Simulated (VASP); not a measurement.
# ZrTi (P4/mmm) in VASP: further runs

The runs below take ZrTi through single point, with PBEsol.

Program: VASP 6.6.1. These are calculated values, not measurements. Logs are shortened: lines on timing, memory, paths and dates and some standing lists are left out, and cuts for length are marked.

**1. The cell of the first run**

Symmetry: P4/mmm, No. 123, tetragonal system. Conventional cell: a = 3.155 Å, b = 3.155 Å, c = 4.085 Å, α = 90.00°, β = 90.00°, γ = 90.00°. Within 4.1 Å of Zr (site symmetry 4/mmm) lie 8 Ti at 3.02 Å and 6 Zr at 3.15 to 4.09 Å. Ti (site symmetry 4/mmm) has 8 Zr at 3.02 Å and 6 Ti at 3.15 to 4.09 Å within 4.1 Å.

**2. Single point, PBEsol**

Contents of INCAR:

```
ALGO = Normal
EDIFF = 1E-6
ENCUT = 520
GGA = PS
ISIF = 2
ISMEAR = 0
LASPH = True
LCHARG = True
LELF = True
LREAL = False
LVHAR = True
LWAVE = False
NBANDS = 19
NELM = 100
PREC = Accurate
SIGMA = 0.15
```

Contents of KPOINTS:

```
k-points
0
Gamma
  18 18 12
```

Contents of POSCAR:

```
ZrTi
1.0
    3.1545695445      0.0000000000      0.0000000000
    0.0000000000      3.1545695445      0.0000000000
    0.0000000000      0.0000000000      4.0850647456
Zr Ti
1 1
Direct
    0.5000000000      0.5000000000      0.5000000000
    0.0000000000      0.0000000000      0.0000000000
```

Potentials or basis: VASP PAW PBE potentials, release 64 (Zr_sv, Ti_sv).

The run is started by

```sh
> cat potpaw_PBE.64/Zr_sv/POTCAR potpaw_PBE.64/Ti_sv/POTCAR > POTCAR
> mpirun -np 1 vasp_std > vasp.out
```

OUTCAR:

```text
EDIFF = 1E-6
   ENCUT = 520
   GGA = PS
   ISIF = 2
   ISMEAR = 0
   LASPH = True
   LREAL = False
   NELM = 100
   PREC = Accurate

 ion  position               nearest neighbor table
   1  0.500  0.500  0.500-   2 3.02   2 3.02   2 3.02   2 3.02   2 3.02   2 3.02   2 3.02   2 3.02

   2  0.000  0.000  0.000-   1 3.02   1 3.02   1 3.02   1 3.02   1 3.02   1 3.02   1 3.02   1 3.02

  LATTYP: Found a simple tetragonal cell.
 ALAT       =     3.1545695445
 C/A-ratio  =     1.2949674077

  Lattice vectors:

 A1 = (   3.1545695445,   0.0000000000,   0.0000000000)
 A2 = (   0.0000000000,   3.1545695445,   0.0000000000)
 A3 = (   0.0000000000,   0.0000000000,   4.0850647456)

Analysis of symmetry for initial positions (statically):
=====================================================================
 Subroutine PRICEL returns:
 Original cell was already a primitive cell.

 Routine SETGRP: Setting up the symmetry group for a
 simple tetragonal supercell.

 Subroutine GETGRP returns: Found 16 space group operations
 (whereof 16 operations were pure point group operations)
 out of a pool of 16 trial point group operations.

The static configuration has the point symmetry D_4h.

Analysis of symmetry for dynamics (positions and initial velocities):
=====================================================================
 Subroutine PRICEL returns:
 Original cell was already a primitive cell.

 Routine SETGRP: Setting up the symmetry group for a
 simple tetragonal supercell.

 Subroutine GETGRP returns: Found 16 space group operations
 (whereof 16 operations were pure point group operations)
 out of a pool of 16 trial point group operations.

The dynamic configuration has the point symmetry D_4h.

 Subroutine INISYM returns: Found 16 space group operations
 (whereof 16 operations are pure point group operations),
 and found     1 'primitive' translations

----------------------------------------------------------------------------------------

                                     Primitive cell

  volume of cell :      40.6517

  direct lattice vectors                    reciprocal lattice vectors
     3.154569545  0.000000000  0.000000000     0.317000461  0.000000000  0.000000000
     0.000000000  3.154569545  0.000000000     0.000000000  0.317000461  0.000000000
     0.000000000  0.000000000  4.085064746     0.000000000  0.000000000  0.244794162

  length of vectors
     3.154569545  3.154569545  4.085064746     0.317000461  0.317000461  0.244794162

  position of ions in fractional coordinates (direct lattice)
     0.500000000  0.500000000  0.500000000
     0.000000000  0.000000000  0.000000000

  ion indices of the primitive-cell ions
   primitive index   ion index
                 1           1
                 2           2

----------------------------------------------------------------------------------------

 KPOINTS: k-points

Automatic generation of k-mesh.
 Grid dimensions read from file:
 generate k-points for:   18   18   12

 Generating k-lattice:

  Cartesian coordinates                     Fractional coordinates (reciprocal lattice)
     0.017611137  0.000000000  0.000000000     0.055555556  0.000000000  0.000000000
     0.000000000  0.017611137  0.000000000     0.000000000  0.055555556  0.000000000
     0.000000000  0.000000000  0.020399513     0.000000000  0.000000000  0.083333333

  Length of vectors
     0.017611137  0.017611137  0.020399513

  Shift w.r.t. Gamma in fractional coordinates (k-lattice)
     0.000000000  0.000000000  0.000000000

 Subroutine IBZKPT returns following result:
 ===========================================

 Found    385 irreducible k-points:

 Following reciprocal coordinates:
            Coordinates               Weight
  0.000000  0.000000  0.000000      1.000000
  0.055556  0.000000  0.000000      4.000000
  0.111111  0.000000  0.000000      4.000000
  0.166667  0.000000  0.000000      4.000000
  0.222222  0.000000  0.000000      4.000000
  0.277778  0.000000  0.000000      4.000000
[... 16 lines left out ...]
  0.277778  0.111111  0.000000      8.000000
  0.333333  0.111111  0.000000      8.000000
 [... further k-points ...]
   k-points           NKPTS =    385   k-points in BZ     NKDIM =    385   number of bands    NBANDS=     19
   number of dos      NEDOS =    301   number of ions     NIONS =      2
   total plane-waves  NPLWV =  17280
   dimension x,y,z NGX =    24 NGY =   24 NGZ =   30
   dimension x,y,z NGXF=    48 NGYF=   48 NGZF=   60
   ions per type =               1   1
   NGX,Y,Z   is equivalent  to a cutoff of  12.65, 12.65, 12.21 a.u.
   NGXF,Y,Z  is equivalent  to a cutoff of  25.30, 25.30, 24.42 a.u.
 SYSTEM =  unknown system
   PREC   = accura    normal or accurate (medium, high low for compatibility)
   ISTART =      0    job   : 0-new  1-cont  2-samecut
   ICHARG =      2    charge: 1-file 2-atom 10-const
   ISPIN  =      1    spin polarized calculation?
   LNONCOLLINEAR =      F non collinear calculations
   LSORBIT =      F    spin-orbit coupling
   LASPH  =      T    aspherical Exc in radial PAW
   ENCUT  =  520.0 eV  38.22 Ry    6.18 a.u.   5.87  5.87  7.60*2*pi/ulx,y,z
   NELM   =    100;   NELMIN=  2; NELMDL= -5     # of ELM steps
   EDIFF  = 0.1E-05   stopping-criterion for ELM
   LREAL  =      F    real-space projection
   EDIFFG = 0.1E-04   stopping-criterion for IOM
   NSW    =      0    number of steps for IOM
   IBRION =     -1    ionic relax: 0-MD 1-quasi-New 2-CG
   NFREE  =      0    steps in history (QN), initial steepest desc. (CG)
   ISIF   =      2    stress and relaxation
   ISYM   =      2    0-nonsym 1-usesym 2-fastsym
   POTIM  = 0.5000    time-step for ionic-motion
   TEBEG  =    0.0;   TEEND  =   0.0 temperature during run
   PSTRESS=    0.0 pullay stress
   NELECT =      24.0000    total number of electrons
   NUPDOWN=      -1.0000    fix difference up-down
   EMIN   =  10.00;   EMAX   =-10.00  energy-range for DOS
   EFERMI =   0.00;   METHOD = LEGACY
   ISMEAR =     0;   SIGMA  =   0.15  broadening in eV -4-tet -1-fermi 0-gaus
   EFERMI_NEDOS =   21; number of points for ismear=-14 and -15
   IALGO  =     38    algorithm
   IMIX   =      4    mixing-type and parameters
     AMIX     =   0.40;   BMIX     =  1.00
     AMIX_MAG =   1.60;   BMIX_MAG =  1.00
  volume/ion in A,a.u.               =      20.33       137.17
  Fermi-wavevector in a.u.,A,eV,Ry     =   1.373364  2.595281 25.662323  1.886128
  Thomas-Fermi vector in A             =   2.498887
   LORBIT       =      0    0 simple, 1 ext, 2 COOP (PROOUT), +10 PAW based schemes
   GGA     = PS    functional components
   LHFCALC =     F    Hartree Fock is set to
   AEXX    =    0.0000 exact exchange contribution
   IVDW    =     0    specifies the selected vdW correction
   LEPSILON=     F    determine dielectric tensor
   LRPA    =     F    only Hartree local field effects (RPA)
 non-spin polarized calculation
 Gauss-broadening in eV      SIGMA  =   0.15
  energy-cutoff  :      520.00
  volume of cell :       40.65
 maximum number of plane-waves:      1128
 NGX is ok and might be reduce to    24
   NGX = 11   NGY = 11   NGZ = 15

 number of electron      23.9999999 magnetization

 Free energy of the ion-electron system (eV)
  ---------------------------------------------------
  ext. energy  EPLUGINS =         0.00000000
  ---------------------------------------------------
  free energy    TOTEN  =       -17.24545560 eV

  energy without entropy =      -17.20309703  energy(sigma->0) =      -17.22427632

 E-fermi :   8.4446     XC(G=0): -11.3870

 val. band max:        8.4438427674   @ k =   0.2778   0.1667   0.4167
 cond. band min:       8.4447563727   @ k =   0.3333   0.2778   0.2500
 fundamental gap:      0.0009136053
 Fermi energy:         8.4446154407

 k-point     1 :       0.0000    0.0000    0.0000
  band No.  band energies     occupation
      1     -48.1518      2.00000
      2     -39.8258      2.00000
      3     -24.5285      2.00000
      4     -24.4061      2.00000
      5     -24.4061      2.00000
      6     -17.8849      2.00000
[... 11 lines left out ...]
     18      13.3484      0.00000
     19      13.3845      0.00000

 k-point     2 :       0.0556    0.0000    0.0000
  band No.  band energies     occupation
      1     -48.1513      2.00000
      2     -39.8241      2.00000
      3     -24.5276      2.00000
      4     -24.4110      2.00000
      5     -24.4056      2.00000
      6     -17.8837      2.00000
[... 11 lines left out ...]
     18      13.2493      0.00000
     19      13.3189      0.00000

 k-point     3 :       0.1111    0.0000    0.0000
  band No.  band energies     occupation
      1     -48.1499      2.00000
      2     -39.8192      2.00000
      3     -24.5251      2.00000
      4     -24.4253      2.00000
      5     -24.4040      2.00000
      6     -17.8802      2.00000
[... 11 lines left out ...]
     18      12.8869      0.00000
     19      13.2319      0.00000

 k-point     4 :       0.1667    0.0000    0.0000
  band No.  band energies     occupation
      1     -48.1478      2.00000
      2     -39.8117      2.00000
      3     -24.5211      2.00000
      4     -24.4471      2.00000
      5     -24.4018      2.00000
      6     -17.8749      2.00000
[... 11 lines left out ...]
     18      12.4201      0.00000
     19      13.0924      0.00000

 k-point     5 :       0.2222    0.0000    0.0000
  band No.  band energies     occupation
      1     -48.1451      2.00000
      2     -39.8026      2.00000
      3     -24.5162      2.00000
      4     -24.4738      2.00000
      5     -24.3989      2.00000
      6     -17.8732      2.00000
[... 11 lines left out ...]
     18      11.9372      0.00000
     19      12.9085      0.00000
[... 334 lines left out ...]
      2     -39.8052      2.00000
      3     -24.5179      2.00000
      4     -24.4453      2.00000
      5     -24.4212      2.00000
      6     -17.8693      2.00000
[... 11 lines left out ...]
     18      12.0041      0.00000
     19      13.2115      0.00000

 k-point    22 :       0.2222    0.1111    0.0000
  band No.  band energies     occupation
      1     -48.1433      2.00000
      2     -39.7959      2.00000
      3     -24.5133      2.00000
      4     -24.4721      2.00000
      5     -24.4185      2.00000
      6     -17.8651      2.00000
[... 11 lines left out ...]
     18      11.7153      0.00000
     19      13.0747      0.00000

 k-point    23 :       0.2778    0.1111    0.0000
  band No.  band energies     occupation
      1     -48.1405      2.00000
      2     -39.7861      2.00000
      3     -24.5083      2.00000
      4     -24.5004      2.00000
      5     -24.4157      2.00000
      6     -17.9724      2.00000
[... 11 lines left out ...]
     18      11.7597      0.00000
     19      12.8889      0.00000

 k-point    24 :       0.3333    0.1111    0.0000
  band No.  band energies     occupation
      1     -48.1379      2.00000
      2     -39.7768      2.00000
      3     -24.5269      2.00000
      4     -24.5036      2.00000
      5     -24.4130      2.00000
      6     -18.0716      2.00000
[... 11 lines left out ...]
     18      11.9656      0.00000
     19      12.6762      0.00000

 [... further k-points ...]

------------------------ aborting loop because EDIFF is reached ----------------------------------------

  FORCE on cell =-STRESS in cart. coord.  units (eV):
  Direction    XX          YY          ZZ          XY          YZ          ZX
  --------------------------------------------------------------------------------------
  -------------------------------------------------------------------------------------
  Total       -1.1692252     -1.1692252     -0.8303494      0.0000000      0.0000000      0.0000000
  in kB      -46.0818149    -46.0818149    -32.7259548      0.0000000      0.0000000      0.0000000
  external PRESSURE =     -41.6298615 kB  Pullay stress =       0.0000000 kB

 VOLUME and BASIS-vectors are now :
 -----------------------------------------------------------------------------
  energy-cutoff  :      520.00
  volume of cell :       40.65
      direct lattice vectors                 reciprocal lattice vectors
     3.154569545  0.000000000  0.000000000     0.317000461  0.000000000  0.000000000
     0.000000000  3.154569545  0.000000000     0.000000000  0.317000461  0.000000000
     0.000000000  0.000000000  4.085064746     0.000000000  0.000000000  0.244794162

 POSITION                                       TOTAL-FORCE (eV/Angst)
 -----------------------------------------------------------------------------------
      1.57728      1.57728      2.04253         0.000000      0.000000      0.000000
      0.00000      0.00000      0.00000         0.000000      0.000000      0.000000
 -----------------------------------------------------------------------------------
    total drift:                                0.000000      0.000000     -0.000000

  FREE ENERGIE OF THE ION-ELECTRON SYSTEM (eV)
  ---------------------------------------------------
  free  energy   TOTEN  =       -17.2454556048 eV

  energy  without entropy=      -17.2030970347  energy(sigma->0) =      -17.22427632
```

Wall time 2.4 min (1 thread of Intel Xeon Platinum 8259CL at 2.50GHz (Skylake/Cascade Lake), shared host); peak memory 0.4 GiB.

Results:

```
Free energy            : -17.2455 eV
Pressure               : -4.2 GPa
Band gap on the k mesh : zero (bands 12 and 13 overlap by 1.37 eV)
```

Caveat: the cell stands under tension; the PAW data sets were made with another functional, which shifts forces and pressure a little.

**3. Single point, PBEsol**

Edit INCAR of step 2 so:

```diff
@@ -7,6 +7,4 @@
 LASPH = True
-LCHARG = True
-LELF = True
+LCHARG = False
 LREAL = False
-LVHAR = True
 LWAVE = False
```

KPOINTS is that of step 2.

Contents of POSCAR:

```
ZrTi
1.0
    3.2851676831      0.0000000000      0.0000000000
    0.0000000000      3.2851676831      0.0000000000
    0.0000000000      0.0000000000      3.7667263716
Zr Ti
1 1
Direct
    0.5000000000      0.5000000000      0.5000000000
    0.0000000000      0.0000000000      0.0000000000
```

Potentials or basis: VASP PAW PBE potentials, release 64 (Zr_sv, Ti_sv).

The run is started by

```sh
> cat potpaw_PBE.64/Zr_sv/POTCAR potpaw_PBE.64/Ti_sv/POTCAR > POTCAR
> mpirun -np 1 vasp_std > vasp.out
```

OUTCAR:

```text
EDIFF = 1E-6
   ENCUT = 520
   GGA = PS
   ISIF = 2
   ISMEAR = 0
   LASPH = True
   LREAL = False
   NELM = 100
   PREC = Accurate

 ion  position               nearest neighbor table
   1  0.500  0.500  0.500-   2 2.99   2 2.99   2 2.99   2 2.99   2 2.99   2 2.99   2 2.99   2 2.99

   2  0.000  0.000  0.000-   1 2.99   1 2.99   1 2.99   1 2.99   1 2.99   1 2.99   1 2.99   1 2.99

  LATTYP: Found a simple tetragonal cell.
 ALAT       =     3.2851676831
 C/A-ratio  =     1.1465857256

  Lattice vectors:

 A1 = (   3.2851676831,   0.0000000000,   0.0000000000)
 A2 = (   0.0000000000,   3.2851676831,   0.0000000000)
 A3 = (   0.0000000000,   0.0000000000,   3.7667263716)

Analysis of symmetry for initial positions (statically):
=====================================================================
 Subroutine PRICEL returns:
 Original cell was already a primitive cell.

 Routine SETGRP: Setting up the symmetry group for a
 simple tetragonal supercell.

 Subroutine GETGRP returns: Found 16 space group operations
 (whereof 16 operations were pure point group operations)
 out of a pool of 16 trial point group operations.

The static configuration has the point symmetry D_4h.
[... 158 lines left out ...]

  energy without entropy =      -17.16079665  energy(sigma->0) =      -17.18687629

 E-fermi :   8.3891     XC(G=0): -11.3851

 val. band max:        8.3882381403   @ k =   0.1667   0.1111   0.3333
 cond. band min:       8.3896204177   @ k =   0.3333   0.1111   0.0000
 fundamental gap:      0.0013822774
 Fermi energy:         8.3891046092

 k-point     1 :       0.0000    0.0000    0.0000
  band No.  band energies     occupation
      1     -48.0768      2.00000
      2     -39.8084      2.00000
      3     -24.4512      2.00000
      4     -24.3705      2.00000
      5     -24.3705      2.00000
      6     -17.8367      2.00000
[... 505 lines left out ...]
      6     -18.0153      2.00000
[... 11 lines left out ...]
     18      11.8234      0.00000
     19      12.6406      0.00000

 [... further k-points ...]

------------------------ aborting loop because EDIFF is reached ----------------------------------------

  FORCE on cell =-STRESS in cart. coord.  units (eV):
  Direction    XX          YY          ZZ          XY          YZ          ZX
  --------------------------------------------------------------------------------------
  -------------------------------------------------------------------------------------
  Total       -1.3104780     -1.3104780     -1.0415611      0.0000000      0.0000000     -0.0000000
  in kB      -51.6489107    -51.6489107    -41.0502836      0.0000000      0.0000000     -0.0000000
  external PRESSURE =     -48.1160350 kB  Pullay stress =       0.0000000 kB

 VOLUME and BASIS-vectors are now :
 -----------------------------------------------------------------------------
  energy-cutoff  :      520.00
  volume of cell :       40.65
      direct lattice vectors                 reciprocal lattice vectors
     3.285167683  0.000000000  0.000000000     0.304398465  0.000000000  0.000000000
     0.000000000  3.285167683  0.000000000     0.000000000  0.304398465  0.000000000
     0.000000000  0.000000000  3.766726372     0.000000000  0.000000000  0.265482518

 POSITION                                       TOTAL-FORCE (eV/Angst)
 -----------------------------------------------------------------------------------
      1.64258      1.64258      1.88336         0.000000      0.000000      0.000000
      0.00000      0.00000      0.00000         0.000000      0.000000      0.000000
 -----------------------------------------------------------------------------------
    total drift:                                0.000000      0.000000     -0.000000

  FREE ENERGIE OF THE ION-ELECTRON SYSTEM (eV)
  ---------------------------------------------------
  free  energy   TOTEN  =       -17.2129559369 eV

  energy  without entropy=      -17.1607966521  energy(sigma->0) =      -17.18687629
```

stdout:

```text
POSCAR found type information on POSCAR ZrTi
 POSCAR found :  2 types and       2 ions
 scaLAPACK will be used
 -----------------------------------------------------------------------------
|                                                                             |
|                                                                             |
|     You enforced a specific xc type in the INCAR file but a different       |
|     I HOPE YOU KNOW WHAT YOU ARE DOING!                                     |
|                                                                             |
 -----------------------------------------------------------------------------

 LDA part: xc-table for (Slater+PW92), standard interpolation
 POSCAR, INCAR and KPOINTS ok, starting setup
 FFT: planning ... GRIDC
 FFT: planning ... GRID_SOFT
 FFT: planning ... GRID
 WAVECAR not read
 entering main loop
```

Wall time 2.1 min (1 thread of Intel Xeon Platinum 8259CL at 2.50GHz (Skylake/Cascade Lake), shared host); peak memory 0.4 GiB.

Results:

```
Free energy            : -17.2130 eV
Pressure               : -4.8 GPa
Band gap on the k mesh : zero (bands 12 and 13 overlap by 1.25 eV)
```

Caveat: the cell stands under tension; the PAW data sets were made with another functional, which shifts forces and pressure a little.
